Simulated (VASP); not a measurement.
# RbCa2Ta3O10 (P4/mmm) in VASP: electric field gradients with r2SCAN

Aim: the electric field gradients of RbCa2Ta3O10 with r2SCAN.

All numbers are computed with VASP 6.6.1; they aren't measurements. Logs are shortened: lines on timing, memory, paths and dates and some standing lists are left out, and cuts for length are marked.

### Step 1. The cell of the first run

It takes space group P4/mmm (No. 123, tetragonal). The conventional cell has a = 3.857 Å, b = 3.857 Å, c = 15.044 Å, α = 90.00°, β = 90.00°, γ = 90.00°. Within 4.3 Å of Rb (site symmetry 4/mmm) lie 16 O at 3.08 to 4.15 Å and 4 Rb at 3.86 Å and 8 Ta at 4.22 Å. Ca (site symmetry 4mm) has 12 O at 2.49 to 2.98 Å and 4 Ta at 3.40 Å within 3.4 Å. Within 2.6 Å of Ta (site symmetry 4/mmm) lie 6 O at 1.93 to 1.96 Å. Within 2.4 Å of Ta (site symmetry 4mm) lie 6 O at 1.79 to 2.33 Å. Within 2.4 Å of O (site symmetry 4mm) lie 1 Ta at 1.79 Å. Within 2.8 Å of O (site symmetry 2mm) lie 2 Ta at 1.98 Å and 2 Ca at 2.49 Å and 6 O at 2.69 to 2.73 Å. O (site symmetry mmm) has 2 Ta at 1.93 Å within 2.6 Å. O (site symmetry 4mm) has 2 Ta at 1.96 to 2.33 Å and 8 O at 2.69 to 2.75 Å and 4 Ca at 2.74 Å within 2.8 Å.

### Step 2. Electric field gradients, r2SCAN

Contents of POSCAR:

```
RbCa2Ta3O10
1.0
    3.8573000000      0.0000000000      0.0000000000
    0.0000000000      3.8573000000      0.0000000000
    0.0000000000      0.0000000000     15.0440000000
Rb Ca Ta O
1 2 3 10
Direct
    0.5000000000      0.5000000000      0.5000000000
    0.5000000000      0.5000000000      0.1507900083
    0.5000000000      0.5000000000      0.8492099917
    0.0000000000      0.0000000000      0.0000000000
    0.0000000000      0.0000000000      0.2856953158
    0.0000000000      0.0000000000      0.7143046842
    0.0000000000      0.0000000000      0.4044332761
    0.0000000000      0.0000000000      0.5955667239
    0.0000000000      0.5000000000      0.2555435236
    0.5000000000      0.0000000000      0.2555435236
    0.0000000000      0.5000000000      0.7444564764
    0.5000000000      0.0000000000      0.7444564764
    0.0000000000      0.5000000000      0.0000000000
    0.5000000000      0.0000000000      0.0000000000
    0.0000000000      0.0000000000      0.1305961099
    0.0000000000      0.0000000000      0.8694038901
```

Contents of INCAR.step1:

```
PREC = Accurate ; ENCUT = 520
ISMEAR = -1 ; SIGMA = 0.02
LREAL = Auto ; LASPH = True
NELM = 100 ; NBANDS = 75
GGA = PE ; ALGO = Normal
EDIFF = 1E-4 ; LWAVE = True
LCHARG = False
```

Contents of INCAR.step2:

```
PREC = Accurate ; ENCUT = 520
EDIFF = 1E-8 ; ISMEAR = -1
SIGMA = 0.02 ; LREAL = Auto
LASPH = True ; NELM = 100
ALGO = Normal ; ISIF = 2
LWAVE = False ; LCHARG = False
METAGGA = R2SCAN ; LMIXTAU = True
LEFG = True ; NBANDS = 75
ISTART = 1
```

Contents of KPOINTS:

```
regular mesh
0
Gamma
  5 5 2
```

Potentials or basis: VASP PAW PBE potentials, release 64 (Rb_sv, Ca_sv, Ta_pv, O).

Started as:

```bash
cat potpaw_PBE.64/Rb_sv/POTCAR potpaw_PBE.64/Ca_sv/POTCAR potpaw_PBE.64/Ta_pv/POTCAR potpaw_PBE.64/O/POTCAR > POTCAR
cp INCAR.step1 INCAR
mpirun -np 1 vasp_std > vasp.out
cp INCAR.step2 INCAR
mpirun -np 1 vasp_std > vasp.out
```

OUTCAR:

```text
PREC = Accurate
   ENCUT = 520
   EDIFF = 1E-8
   ISMEAR = -1
   LREAL = Auto
   LASPH = True
   NELM = 100
   ISIF = 2
   METAGGA = R2SCAN
   ISTART = 1

 ion  position               nearest neighbor table
   1  0.500  0.500  0.500-   7 3.08   8 3.08   7 3.08   8 3.08   7 3.08   8 3.08   7 3.08   8 3.08
                             5 4.22   6 4.22   5 4.22   6 4.22   5 4.22   6 4.22   5 4.22   6 4.22
   2  0.500  0.500  0.151-   9 2.49  10 2.49  10 2.49   9 2.49
   3  0.500  0.500  0.849-  11 2.49  12 2.49  12 2.49  11 2.49
   4  0.000  0.000  0.000-  13 1.93  14 1.93  13 1.93  14 1.93  15 1.96  16 1.96
   5  0.000  0.000  0.286-   7 1.79   9 1.98  10 1.98   9 1.98  10 1.98  15 2.33   1 4.22   1 4.22
                             1 4.22   1 4.22
   6  0.000  0.000  0.714-   8 1.79  11 1.98  12 1.98  11 1.98  12 1.98  16 2.33   1 4.22   1 4.22
                             1 4.22   1 4.22
   7  0.000  0.000  0.404-   5 1.79   1 3.08   1 3.08   1 3.08   1 3.08
   8  0.000  0.000  0.596-   6 1.79   1 3.08   1 3.08   1 3.08   1 3.08
   9  0.000  0.500  0.256-   5 1.98   5 1.98   2 2.49   2 2.49
  10  0.500  0.000  0.256-   5 1.98   5 1.98   2 2.49   2 2.49
  11  0.000  0.500  0.744-   6 1.98   6 1.98   3 2.49   3 2.49
  12  0.500  0.000  0.744-   6 1.98   6 1.98   3 2.49   3 2.49
  13  0.000  0.500  0.000-   4 1.93   4 1.93
  14  0.500  0.000  0.000-   4 1.93   4 1.93
  15  0.000  0.000  0.131-   4 1.96   5 2.33
  16  0.000  0.000  0.869-   4 1.96   6 2.33

  LATTYP: Found a simple tetragonal cell.
 ALAT       =     3.8573000000
 C/A-ratio  =     3.9001374018

  Lattice vectors:

 A1 = (   3.8573000000,   0.0000000000,   0.0000000000)
 A2 = (   0.0000000000,   3.8573000000,   0.0000000000)
 A3 = (   0.0000000000,   0.0000000000,  15.0440000000)

Analysis of symmetry for initial positions (statically):
=====================================================================
 Subroutine PRICEL returns:
 Original cell was already a primitive cell.

 Routine SETGRP: Setting up the symmetry group for a
 simple tetragonal supercell.

 Subroutine GETGRP returns: Found 16 space group operations
 (whereof 16 operations were pure point group operations)
 out of a pool of 16 trial point group operations.

The static configuration has the point symmetry D_4h.

Analysis of symmetry for dynamics (positions and initial velocities):
=====================================================================
 Subroutine PRICEL returns:
 Original cell was already a primitive cell.

 Routine SETGRP: Setting up the symmetry group for a
 simple tetragonal supercell.

 Subroutine GETGRP returns: Found 16 space group operations
 (whereof 16 operations were pure point group operations)
 out of a pool of 16 trial point group operations.

The dynamic configuration has the point symmetry D_4h.

 Subroutine INISYM returns: Found 16 space group operations
 (whereof 16 operations are pure point group operations),
 and found     1 'primitive' translations

----------------------------------------------------------------------------------------

                                     Primitive cell

  volume of cell :     223.8361

  direct lattice vectors                    reciprocal lattice vectors
     3.857300000  0.000000000  0.000000000     0.259248697  0.000000000  0.000000000
     0.000000000  3.857300000  0.000000000     0.000000000  0.259248697  0.000000000
     0.000000000  0.000000000 15.044000000     0.000000000  0.000000000  0.066471683

  length of vectors
     3.857300000  3.857300000 15.044000000     0.259248697  0.259248697  0.066471683

  position of ions in fractional coordinates (direct lattice)
     0.500000000  0.500000000  0.500000000
     0.500000000  0.500000000  0.150790008
     0.500000000  0.500000000  0.849209992
     0.000000000  0.000000000  0.000000000
     0.000000000  0.000000000  0.285695316
     0.000000000  0.000000000  0.714304684
[... 8 lines left out ...]
     0.000000000  0.000000000  0.130596110
     0.000000000  0.000000000  0.869403890

  ion indices of the primitive-cell ions
   primitive index   ion index
                 1           1
[... 81 lines left out ...]
   ISYM   =      2    0-nonsym 1-usesym 2-fastsym
   POTIM  = 0.5000    time-step for ionic-motion
   TEBEG  =    0.0;   TEEND  =   0.0 temperature during run
   PSTRESS=    0.0 pullay stress
   NELECT =     122.0000    total number of electrons
   NUPDOWN=      -1.0000    fix difference up-down
   EMIN   =  10.00;   EMAX   =-10.00  energy-range for DOS
   EFERMI =   0.00;   METHOD = LEGACY
   ISMEAR =    -1;   SIGMA  =   0.02  broadening in eV -4-tet -1-fermi 0-gaus
   EFERMI_NEDOS =   21; number of points for ismear=-14 and -15
   IALGO  =     38    algorithm
   IMIX   =      4    mixing-type and parameters
     AMIX     =   0.40;   BMIX     =  1.00
     AMIX_MAG =   1.60;   BMIX_MAG =  1.00
  volume/ion in A,a.u.               =      13.99        94.41
  Fermi-wavevector in a.u.,A,eV,Ry     =   1.337267  2.527068 24.331060  1.788282
  Thomas-Fermi vector in A             =   2.465829
   LORBIT       =      0    0 simple, 1 ext, 2 COOP (PROOUT), +10 PAW based schemes
   METAGGA = R2SCAN    functional components
   LHFCALC =     F    Hartree Fock is set to
   AEXX    =    0.0000 exact exchange contribution
   IVDW    =     0    specifies the selected vdW correction
   LEPSILON=     F    determine dielectric tensor
   LRPA    =     F    only Hartree local field effects (RPA)
 non-spin polarized calculation
  energy-cutoff  :      520.00
  volume of cell :      223.84
 maximum number of plane-waves:      6044
 NGX is ok and might be reduce to    30
   NGX = 15   NGY = 15   NGZ = 55

 number of electron     122.0000063 magnetization

 Free energy of the ion-electron system (eV)
  ---------------------------------------------------
  ext. energy  EPLUGINS =         0.00000000
  ---------------------------------------------------
  free energy    TOTEN  =      -283.63213415 eV

  energy without entropy =     -283.63213415  energy(sigma->0) =     -283.63213415

 E-fermi :   1.8803     XC(G=0): -10.8757

 val. band max:        1.2792971449   @ k =   0.4000   0.4000   0.5000
 cond. band min:       4.0750583452   @ k =   0.0000   0.0000   0.0000
 fundamental gap:      2.7957612003
 Fermi energy:         1.8802576407

 k-point     1 :       0.0000    0.0000    0.0000
  band No.  band energies     occupation
      1     -39.0702      2.00000
      2     -39.0700      2.00000
      3     -33.6386      2.00000
      4     -33.6386      2.00000
      5     -33.5421      2.00000
      6     -33.5371      2.00000
[... 901 lines left out ...]
     72       8.3854      0.00000
     73       8.5441      0.00000
 [bands above 73 left out]

------------------------ aborting loop because EDIFF is reached ----------------------------------------

  FORCE on cell =-STRESS in cart. coord.  units (eV):
  Direction    XX          YY          ZZ          XY          YZ          ZX
  --------------------------------------------------------------------------------------
  -------------------------------------------------------------------------------------
  Total        6.9055434      6.9055434      1.6893480      0.0000000      0.0000000      0.0000000
  in kB       49.4285967     49.4285967     12.0920391      0.0000000      0.0000000      0.0000000
  external PRESSURE =      36.9830775 kB  Pullay stress =       0.0000000 kB

 VOLUME and BASIS-vectors are now :
 -----------------------------------------------------------------------------
  energy-cutoff  :      520.00
  volume of cell :      223.84
      direct lattice vectors                 reciprocal lattice vectors
     3.857300000  0.000000000  0.000000000     0.259248697  0.000000000  0.000000000
     0.000000000  3.857300000  0.000000000     0.000000000  0.259248697  0.000000000
     0.000000000  0.000000000 15.044000000     0.000000000  0.000000000  0.066471683

 POSITION                                       TOTAL-FORCE (eV/Angst)
 -----------------------------------------------------------------------------------
      1.92865      1.92865      7.52200         0.000000     -0.000000      0.000000
      1.92865      1.92865      2.26848         0.000000      0.000000     -0.008980
      1.92865      1.92865     12.77552        -0.000000     -0.000000      0.008980
      0.00000      0.00000      0.00000         0.000000     -0.000000      0.000000
      0.00000      0.00000      4.29800         0.000000     -0.000000      0.094381
      0.00000      0.00000     10.74600         0.000000      0.000000     -0.094381
[... 8 lines left out ...]
      0.00000      0.00000      1.96469         0.000000     -0.000000     -0.136238
      0.00000      0.00000     13.07931         0.000000     -0.000000      0.136238
 -----------------------------------------------------------------------------------
    total drift:                                0.000000      0.000000      0.000000

  FREE ENERGIE OF THE ION-ELECTRON SYSTEM (eV)
  ---------------------------------------------------
  free  energy   TOTEN  =      -283.6321341537 eV

  energy  without entropy=     -283.6321341537  energy(sigma->0) =     -283.63213415

 Electric field gradients (V/A^2)
---------------------------------------------------------------------
 ion       V_xx      V_yy      V_zz      V_xy      V_xz      V_yz
---------------------------------------------------------------------
   1     -14.295   -14.295    28.590    -0.000    -0.000     0.000
   2      -5.989    -5.989    11.979    -0.000    -0.000    -0.000
   3      -5.989    -5.989    11.979    -0.000     0.000     0.000
   4     -19.617   -19.617    39.233     0.000    -0.000     0.000
   5     -21.562   -21.562    43.123     0.000     0.000     0.000
   6     -21.562   -21.562    43.123     0.000    -0.000     0.000
[... 8 lines left out ...]
  15       1.703     1.703    -3.405     0.000    -0.000    -0.000
  16       1.703     1.703    -3.405    -0.000    -0.000    -0.000
---------------------------------------------------------------------

 Electric field gradients after diagonalization (V/A^2)
 (convention: |V_zz| > |V_xx| > |V_yy|)
----------------------------------------------------------------------
 ion       V_xx      V_yy      V_zz     asymmetry (V_yy - V_xx)/ V_zz
----------------------------------------------------------------------
   1     -14.295   -14.295    28.590       0.000
   2      -5.989    -5.989    11.979       0.000
   3      -5.989    -5.989    11.979       0.000
   4     -19.617   -19.617    39.233       0.000
   5     -21.562   -21.562    43.123       0.000
   6     -21.562   -21.562    43.123       0.000
[... 8 lines left out ...]
  15       1.703     1.703    -3.405       0.000
  16       1.703     1.703    -3.405       0.000
----------------------------------------------------------------------

           NMR quadrupolar parameters

 Cq : quadrupolar parameter    Cq=e*Q*V_zz/h
 eta: asymmetry parameters     (V_yy - V_xx)/ V_zz
 Q  : nuclear electric quadrupole moment in mb (millibarn)
----------------------------------------------------------------------
 ion       Cq(MHz)       eta       Q (mb)
----------------------------------------------------------------------
   1       0.069       0.000       1.000
   2       0.029       0.000       1.000
   3       0.029       0.000       1.000
   4       0.095       0.000       1.000
   5       0.104       0.000       1.000
   6       0.104       0.000       1.000
[... 8 lines left out ...]
  15      -0.008       0.000       1.000
  16      -0.008       0.000       1.000
----------------------------------------------------------------------
```

Run time: 14 min. Hardware: 1 thread of Intel Xeon Platinum 8488C (Sapphire Rapids), shared host; peak memory 0.4 GiB.

What came out:

```yaml
Free_energy: -283.6321 eV
Pressure: 3.7 GPa
Largest_force: 0.244 eV/Å
Band_gap_on_the_k_mesh: 2.80 eV (least direct gap 3.03 eV)
Largest_electric_field_gradient_by_atom: Rb +28.6; Ca +12.0; Ta +39.2, +43.1 (each value once); O -46.9, +27.1, +8.0, -3.4 (each value once) V/Å²
```

Forces in eV/Å, atoms in the order of the input:
```
Rb   0.000  0.000  0.000
Ca   0.000  0.000 -0.009
Ca   0.000  0.000  0.009
Ta   0.000  0.000  0.000
Ta   0.000  0.000  0.094
Ta   0.000  0.000 -0.094
O    0.000  0.000 -0.244
O    0.000  0.000  0.244
O    0.000  0.000  0.018
O    0.000  0.000  0.018
O    0.000  0.000 -0.018
O    0.000  0.000 -0.018
O    0.000  0.000  0.000
O    0.000  0.000  0.000
O    0.000  0.000 -0.136
O    0.000  0.000  0.136
```

Electric field gradients, principal values (V/Å²):
```tsv
atom	least	middle	greatest (by size)
1 Rb	-14.295	-14.295	28.590
2 Ca	-5.989	-5.989	11.979
3 Ca	-5.989	-5.989	11.979
4 Ta	-19.617	-19.617	39.233
5 Ta	-21.562	-21.562	43.123
6 Ta	-21.562	-21.562	43.123
7 O	23.433	23.433	-46.865
8 O	23.433	23.433	-46.865
9 O	-0.578	-26.523	27.102
10 O	-0.578	-26.523	27.102
11 O	-0.578	-26.523	27.102
12 O	-0.578	-26.523	27.102
13 O	-2.539	-5.458	7.997
14 O	-2.539	-5.458	7.997
15 O	1.703	1.703	-3.405
16 O	1.703	1.703	-3.405
```

Caveat: the cell stands under pressure; without QUAD_EFG the Cq values of the log hold for a quadrupole moment of 1 mb, not for the nuclei; the PAW data sets were made with another functional, which shifts forces and pressure a little; spin-orbit coupling is left out, which moves the levels of the heavy elements.
